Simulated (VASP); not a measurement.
# MnSe (Fm-3m) in VASP: single point with PBEsol+U

Aim: the single point of MnSe with PBEsol+U.

All numbers are computed with VASP 6.6.1; they aren't measurements. Logs are shortened: lines on timing, memory, paths and dates and some standing lists are left out, and cuts for length are marked.

## (1) The cell of the first run

The structure is cubic, space group Fm-3m (No. 225). Conventional cell: a = 5.440 Å, b = 5.440 Å, c = 5.440 Å, α = 90.00°, β = 90.00°, γ = 90.00°. Se (site symmetry m-3m) has 6 Mn at 2.72 Å within 3.6 Å. Mn (site symmetry m-3m) has 6 Se at 2.72 Å within 3.6 Å.

## (2) Single point, PBEsol+U, collinear spin, ferromagnetic start

File INCAR:

```
SYSTEM = MnSe
PREC = Accurate
ENCUT = 520
EDIFF = 1E-6
ISMEAR = -1
SIGMA = 0.02
LREAL = .FALSE.
LASPH = .TRUE.
NELM = 150
ALGO = Normal
ISIF = 2
LWAVE = .FALSE.
LCHARG = .FALSE.
ISPIN = 2
MAGMOM = 0 0 5 5
LORBIT = 11
LMAXMIX = 4
LDAU = .TRUE.
LDAUTYPE = 2
LDAUL = -1 2
LDAUU = 0 3.9
LDAUJ = 0 0
LDAUPRINT = 1
GGA = PS
NBANDS = 31
```

File KPOINTS:

```
Automatic mesh
0
G
  6 6 6
  0 0 0
```

File POSCAR:

```
MnSe
1.0
    0.0000000000      5.4400000000      5.4400000000
    2.7200000000      0.0000000000      2.7200000000
    2.7200000000      2.7200000000      0.0000000000
Se Mn
2 2
Direct
    0.2500000000      0.5000000000      0.5000000000
    0.7500000000      0.5000000000      0.5000000000
    0.0000000000      0.0000000000      0.0000000000
    0.5000000000      0.0000000000      0.0000000000
```

Potentials or basis: VASP PAW PBE potentials, release 64 (Se, Mn_pv).

Run with:

```console
> cat potpaw_PBE.64/Se/POTCAR potpaw_PBE.64/Mn_pv/POTCAR > POTCAR
> mpirun -np 1 vasp_std > vasp.out
```

OUTCAR:

```text
SYSTEM = MnSe
   PREC = Accurate
   ENCUT = 520
   EDIFF = 1E-6
   ISMEAR = -1
   LREAL = .FALSE.
   LASPH = .TRUE.
   NELM = 150
   ISIF = 2
   ISPIN = 2
   LORBIT = 11
   GGA = PS

 ion  position               nearest neighbor table
   1  0.250  0.500  0.500-   3 2.72   3 2.72   4 2.72   3 2.72   4 2.72   4 2.72
   2  0.750  0.500  0.500-   4 2.72   3 2.72   4 2.72   3 2.72   4 2.72   3 2.72
   3  0.000  0.000  0.000-   2 2.72   1 2.72   2 2.72   1 2.72   2 2.72   1 2.72
   4  0.500  0.000  0.000-   1 2.72   1 2.72   2 2.72   1 2.72   2 2.72   2 2.72

  LATTYP: Found a trigonal (rhomboedric) cell.
 ALAT       =     6.6626121004
 COS(alpha) =     0.8333333333

  Lattice vectors:

 A1 = (   2.7200000000,  -2.7200000000,  -5.4400000000)
 A2 = (   5.4400000000,  -2.7200000000,  -2.7200000000)
 A3 = (   2.7200000000,  -5.4400000000,  -2.7200000000)

Analysis of symmetry for initial positions (statically):
=====================================================================
 Subroutine PRICEL returns following result:

  LATTYP: Found a face centered cubic cell.
 ALAT       =     5.4400000000
[... 12 lines left out ...]
 Subroutine GETGRP returns: Found 12 space group operations
 (whereof 12 operations were pure point group operations)
 out of a pool of 12 trial point group operations.

The static configuration has the point symmetry D_3d.

Analysis of symmetry for dynamics (positions and initial velocities):
=====================================================================
 Subroutine PRICEL returns following result:

  LATTYP: Found a face centered cubic cell.
 ALAT       =     5.4400000000
[... 12 lines left out ...]
 Subroutine GETGRP returns: Found 12 space group operations
 (whereof 12 operations were pure point group operations)
 out of a pool of 12 trial point group operations.

The dynamic configuration has the point symmetry D_3d.

Analysis of structural, dynamic, and magnetic symmetry:
=====================================================================
 Subroutine PRICEL returns following result:

  LATTYP: Found a face centered cubic cell.
 ALAT       =     5.4400000000
[... 12 lines left out ...]
 Subroutine GETGRP returns: Found 12 space group operations
 (whereof 12 operations were pure point group operations)
 out of a pool of 12 trial point group operations.

The overall configuration has the point symmetry D_3d.

 Subroutine INISYM returns: Found 12 space group operations
 (whereof 12 operations are pure point group operations),
 and found     2 'primitive' translations

----------------------------------------------------------------------------------------

                                     Primitive cell

  volume of cell :      40.2473

  direct lattice vectors                    reciprocal lattice vectors
     0.000000000  2.720000000  2.720000000    -0.183823529  0.183823529  0.183823529
     2.720000000  0.000000000  2.720000000     0.183823529 -0.183823529  0.183823529
     2.720000000  2.720000000  0.000000000     0.183823529  0.183823529 -0.183823529

  length of vectors
     3.846660890  3.846660890  3.846660890     0.318391693  0.318391693  0.318391693

  position of ions in fractional coordinates (direct lattice)
     0.500000000  0.500000000  0.500000000
     0.000000000  0.000000000  0.000000000

  ion indices of the primitive-cell ions
   primitive index   ion index
                 1           1
                 2           3

[... 137 lines left out ...]
  o =  0.0147  v =  0.0000  0.0000  0.0000  0.0000  0.0000 -0.5774  0.5774  0.0000 -0.5774  0.0000      0.0000  0.0000  0.0000  0.0000  0.0000  0.0000  0.0000  0.0000  0.0000  0.0000
  o =  0.0147  v =  0.0000  0.0000  0.0000  0.0000  0.0000 -0.3687  0.4465 -0.0004  0.8153 -0.0008      0.0000  0.0000  0.0000  0.0000  0.0000  0.0000  0.0000  0.0000  0.0000  0.0000
  o =  0.0147  v =  0.0000  0.0000  0.0000  0.0000  0.0000  0.7285  0.6836  0.0008 -0.0449 -0.0004      0.0000  0.0000  0.0000  0.0000  0.0000  0.0000  0.0000  0.0000  0.0000  0.0000
  o =  0.0772  v =  0.0000  0.0000  0.0000  0.0000  0.0000 -0.0007 -0.0002  0.9585  0.0005  0.2851      0.0000  0.0000  0.0000  0.0000  0.0000  0.0000  0.0000  0.0000  0.0000  0.0000
  o =  0.0772  v =  0.0000  0.0000  0.0000  0.0000  0.0000  0.0002  0.0007 -0.2851  0.0005  0.9585      0.0000  0.0000  0.0000  0.0000  0.0000  0.0000  0.0000  0.0000  0.0000  0.0000
  o =  0.9322  v = -0.5774  0.5774 -0.0000 -0.5774  0.0000  0.0000  0.0000  0.0000  0.0000  0.0000      0.0000  0.0000  0.0000  0.0000  0.0000  0.0000  0.0000  0.0000  0.0000  0.0000
  o =  0.9323  v =  0.8154  0.3706  0.0007 -0.4448  0.0000  0.0000  0.0000  0.0000  0.0000  0.0000      0.0000  0.0000  0.0000  0.0000  0.0000  0.0000  0.0000  0.0000  0.0000  0.0000
  o =  0.9323  v =  0.0428  0.7275  0.0000  0.6847 -0.0007  0.0000  0.0000  0.0000  0.0000  0.0000      0.0000  0.0000  0.0000  0.0000  0.0000  0.0000  0.0000  0.0000  0.0000  0.0000
  o =  0.9514  v = -0.0006 -0.0003  1.0000  0.0003 -0.0000  0.0000  0.0000  0.0000  0.0000  0.0000      0.0000  0.0000  0.0000  0.0000  0.0000  0.0000  0.0000  0.0000  0.0000  0.0000
  o =  0.9514  v =  0.0000  0.0005  0.0000  0.0005  1.0000  0.0000  0.0000  0.0000  0.0000  0.0000      0.0000  0.0000  0.0000  0.0000  0.0000  0.0000  0.0000  0.0000  0.0000  0.0000

atom =   4  type =  2  l = 2

 onsite density matrix

spin component  1

  0.9322  0.0000 -0.0000 -0.0000 -0.0000
  0.0000  0.9322 -0.0000  0.0000  0.0000
 -0.0000 -0.0000  0.9514  0.0000  0.0000
 -0.0000  0.0000  0.0000  0.9322  0.0000
 -0.0000  0.0000  0.0000  0.0000  0.9514

spin component  2

  0.0147  0.0000 -0.0000 -0.0000 -0.0000
  0.0000  0.0147 -0.0000  0.0000  0.0000
 -0.0000 -0.0000  0.0772  0.0000 -0.0000
 -0.0000  0.0000  0.0000  0.0147  0.0000
 -0.0000  0.0000 -0.0000  0.0000  0.0772

 occupancies and eigenvectors

  o =  0.0147  v =  0.0000  0.0000  0.0000  0.0000  0.0000 -0.5774  0.5774  0.0000 -0.5774  0.0000      0.0000  0.0000  0.0000  0.0000  0.0000  0.0000  0.0000  0.0000  0.0000  0.0000
  o =  0.0147  v =  0.0000  0.0000  0.0000  0.0000  0.0000 -0.1469  0.6221 -0.0002  0.7690 -0.0009      0.0000  0.0000  0.0000  0.0000  0.0000  0.0000  0.0000  0.0000  0.0000  0.0000
  o =  0.0147  v =  0.0000  0.0000  0.0000  0.0000  0.0000  0.8032  0.5288  0.0009 -0.2744 -0.0002      0.0000  0.0000  0.0000  0.0000  0.0000  0.0000  0.0000  0.0000  0.0000  0.0000
  o =  0.0772  v =  0.0000  0.0000  0.0000  0.0000  0.0000 -0.0007 -0.0002  0.9561  0.0005  0.2932      0.0000  0.0000  0.0000  0.0000  0.0000  0.0000  0.0000  0.0000  0.0000  0.0000
  o =  0.0772  v =  0.0000  0.0000  0.0000  0.0000  0.0000  0.0002  0.0007 -0.2932  0.0005  0.9561      0.0000  0.0000  0.0000  0.0000  0.0000  0.0000  0.0000  0.0000  0.0000  0.0000
  o =  0.9322  v =  0.5774 -0.5774  0.0000  0.5774  0.0000  0.0000  0.0000  0.0000  0.0000  0.0000      0.0000  0.0000  0.0000  0.0000  0.0000  0.0000  0.0000  0.0000  0.0000  0.0000
  o =  0.9323  v =  0.8123  0.4775  0.0007 -0.3348 -0.0001  0.0000  0.0000  0.0000  0.0000  0.0000      0.0000  0.0000  0.0000  0.0000  0.0000  0.0000  0.0000  0.0000  0.0000  0.0000
  o =  0.9323  v = -0.0824  0.6623 -0.0001  0.7447 -0.0007  0.0000  0.0000  0.0000  0.0000  0.0000      0.0000  0.0000  0.0000  0.0000  0.0000  0.0000  0.0000  0.0000  0.0000  0.0000
  o =  0.9514  v =  0.0006  0.0004 -0.9928 -0.0002  0.1195  0.0000  0.0000  0.0000  0.0000  0.0000      0.0000  0.0000  0.0000  0.0000  0.0000  0.0000  0.0000  0.0000  0.0000  0.0000
  o =  0.9514  v = -0.0001  0.0005  0.1195  0.0005  0.9928  0.0000  0.0000  0.0000  0.0000  0.0000      0.0000  0.0000  0.0000  0.0000  0.0000  0.0000  0.0000  0.0000  0.0000  0.0000

 number of electron      38.0000030 magnetization      10.0000703

 Free energy of the ion-electron system (eV)
  ---------------------------------------------------
  ext. energy  EPLUGINS =         0.00000000
  ---------------------------------------------------
  free energy    TOTEN  =       -25.68854010 eV

  energy without entropy =      -25.68852640  energy(sigma->0) =      -25.68853325

 E-fermi :   5.5805     XC(G=0): -10.4854

 val. band max:        5.4366431175   @ k =   0.0000   0.5000   0.0000
 cond. band min:       5.6951550439   @ k =   0.0000   0.5000   0.0000
 fundamental gap:      0.2585119264
 Fermi energy:         5.5804518734

 spin component 1

 k-point     1 :       0.0000    0.0000    0.0000
  band No.  band energies     occupation
      1     -45.4206      1.00000
      2     -45.4162      1.00000
      3     -45.4160      1.00000
      4     -45.4160      1.00000
      5     -45.4154      1.00000
      6     -45.4154      1.00000
[... 1625 lines left out ...]
     30      13.2112      0.00000
     31      14.8174      0.00000

 [... further k-points ...]

------------------------ aborting loop because EDIFF is reached ----------------------------------------

  FORCE on cell =-STRESS in cart. coord.  units (eV):
  Direction    XX          YY          ZZ          XY          YZ          ZX
  --------------------------------------------------------------------------------------
  -------------------------------------------------------------------------------------
  Total        0.5018587      0.5018587      0.5018587      0.0117528     -0.0117528      0.0117528
  in kB        9.9890757      9.9890757      9.9890757      0.2339300     -0.2339300      0.2339300
  external PRESSURE =       9.9890757 kB  Pullay stress =       0.0000000 kB

 VOLUME and BASIS-vectors are now :
 -----------------------------------------------------------------------------
  energy-cutoff  :      520.00
  volume of cell :       80.49
      direct lattice vectors                 reciprocal lattice vectors
     0.000000000  5.440000000  5.440000000    -0.091911765  0.091911765  0.091911765
     2.720000000  0.000000000  2.720000000     0.183823529 -0.183823529  0.183823529
     2.720000000  2.720000000  0.000000000     0.183823529  0.183823529 -0.183823529

 POSITION                                       TOTAL-FORCE (eV/Angst)
 -----------------------------------------------------------------------------------
      2.72000      2.72000      2.72000        -0.000000     -0.000000     -0.000000
      2.72000      5.44000      5.44000        -0.000000     -0.000000     -0.000000
      0.00000      0.00000      0.00000         0.000000      0.000000      0.000000
      0.00000      2.72000      2.72000        -0.000000      0.000000      0.000000
 -----------------------------------------------------------------------------------
    total drift:                               -0.000000     -0.000000     -0.000000

  FREE ENERGIE OF THE ION-ELECTRON SYSTEM (eV)
  ---------------------------------------------------
  free  energy   TOTEN  =       -25.6885400989 eV

  energy  without entropy=      -25.6885264020  energy(sigma->0) =      -25.68853325

 total charge

# of ion       s       p       d       tot
------------------------------------------
    1        1.442   2.450   0.024   3.916
    2        1.442   2.450   0.024   3.916
    3        0.227   6.167   4.881  11.276
    4        0.227   6.167   4.881  11.276
--------------------------------------------------
tot          3.339  17.235   9.809  30.383

 magnetization (x)

# of ion       s       p       d       tot
------------------------------------------
    1        0.018   0.050   0.013   0.081
    2        0.018   0.050   0.013   0.081
    3        0.051   0.041   4.492   4.584
    4        0.051   0.041   4.492   4.584
--------------------------------------------------
tot          0.140   0.182   9.009   9.330
```

Wall time 2.6 min (1 thread of Intel Xeon Platinum 8259CL at 2.50GHz (Skylake/Cascade Lake), shared host); peak memory 0.33 GiB.

What came out:

| Item | Value |
| --- | --- |
| Free energy | -25.6885 eV |
| Pressure | 1.0 GPa |
| Band gap on the k mesh | 0.26 eV |
| Net moment | 10.00 μB per cell |
| Site moments | Se +0.08; Mn +4.58 μB |
| Valence electrons inside the program's atomic spheres | Se 3.92; Mn 11.28 |

Eigenvalues of the final occupation matrices:
```
    site  spin  trace               eigenvalues
site 3 d     1   4.70  0.93 0.93 0.93 0.95 0.95
site 3 d     2   0.20  0.01 0.01 0.01 0.08 0.08
site 4 d     1   4.70  0.93 0.93 0.93 0.95 0.95
site 4 d     2   0.20  0.01 0.01 0.01 0.08 0.08
```

Caveat: semilocal functionals underestimate gaps, and a narrow one can read as zero; the PAW data sets were made with another functional, which shifts forces and pressure a little; the run started ferromagnetic, and an antiferromagnetic order may lie lower in energy.
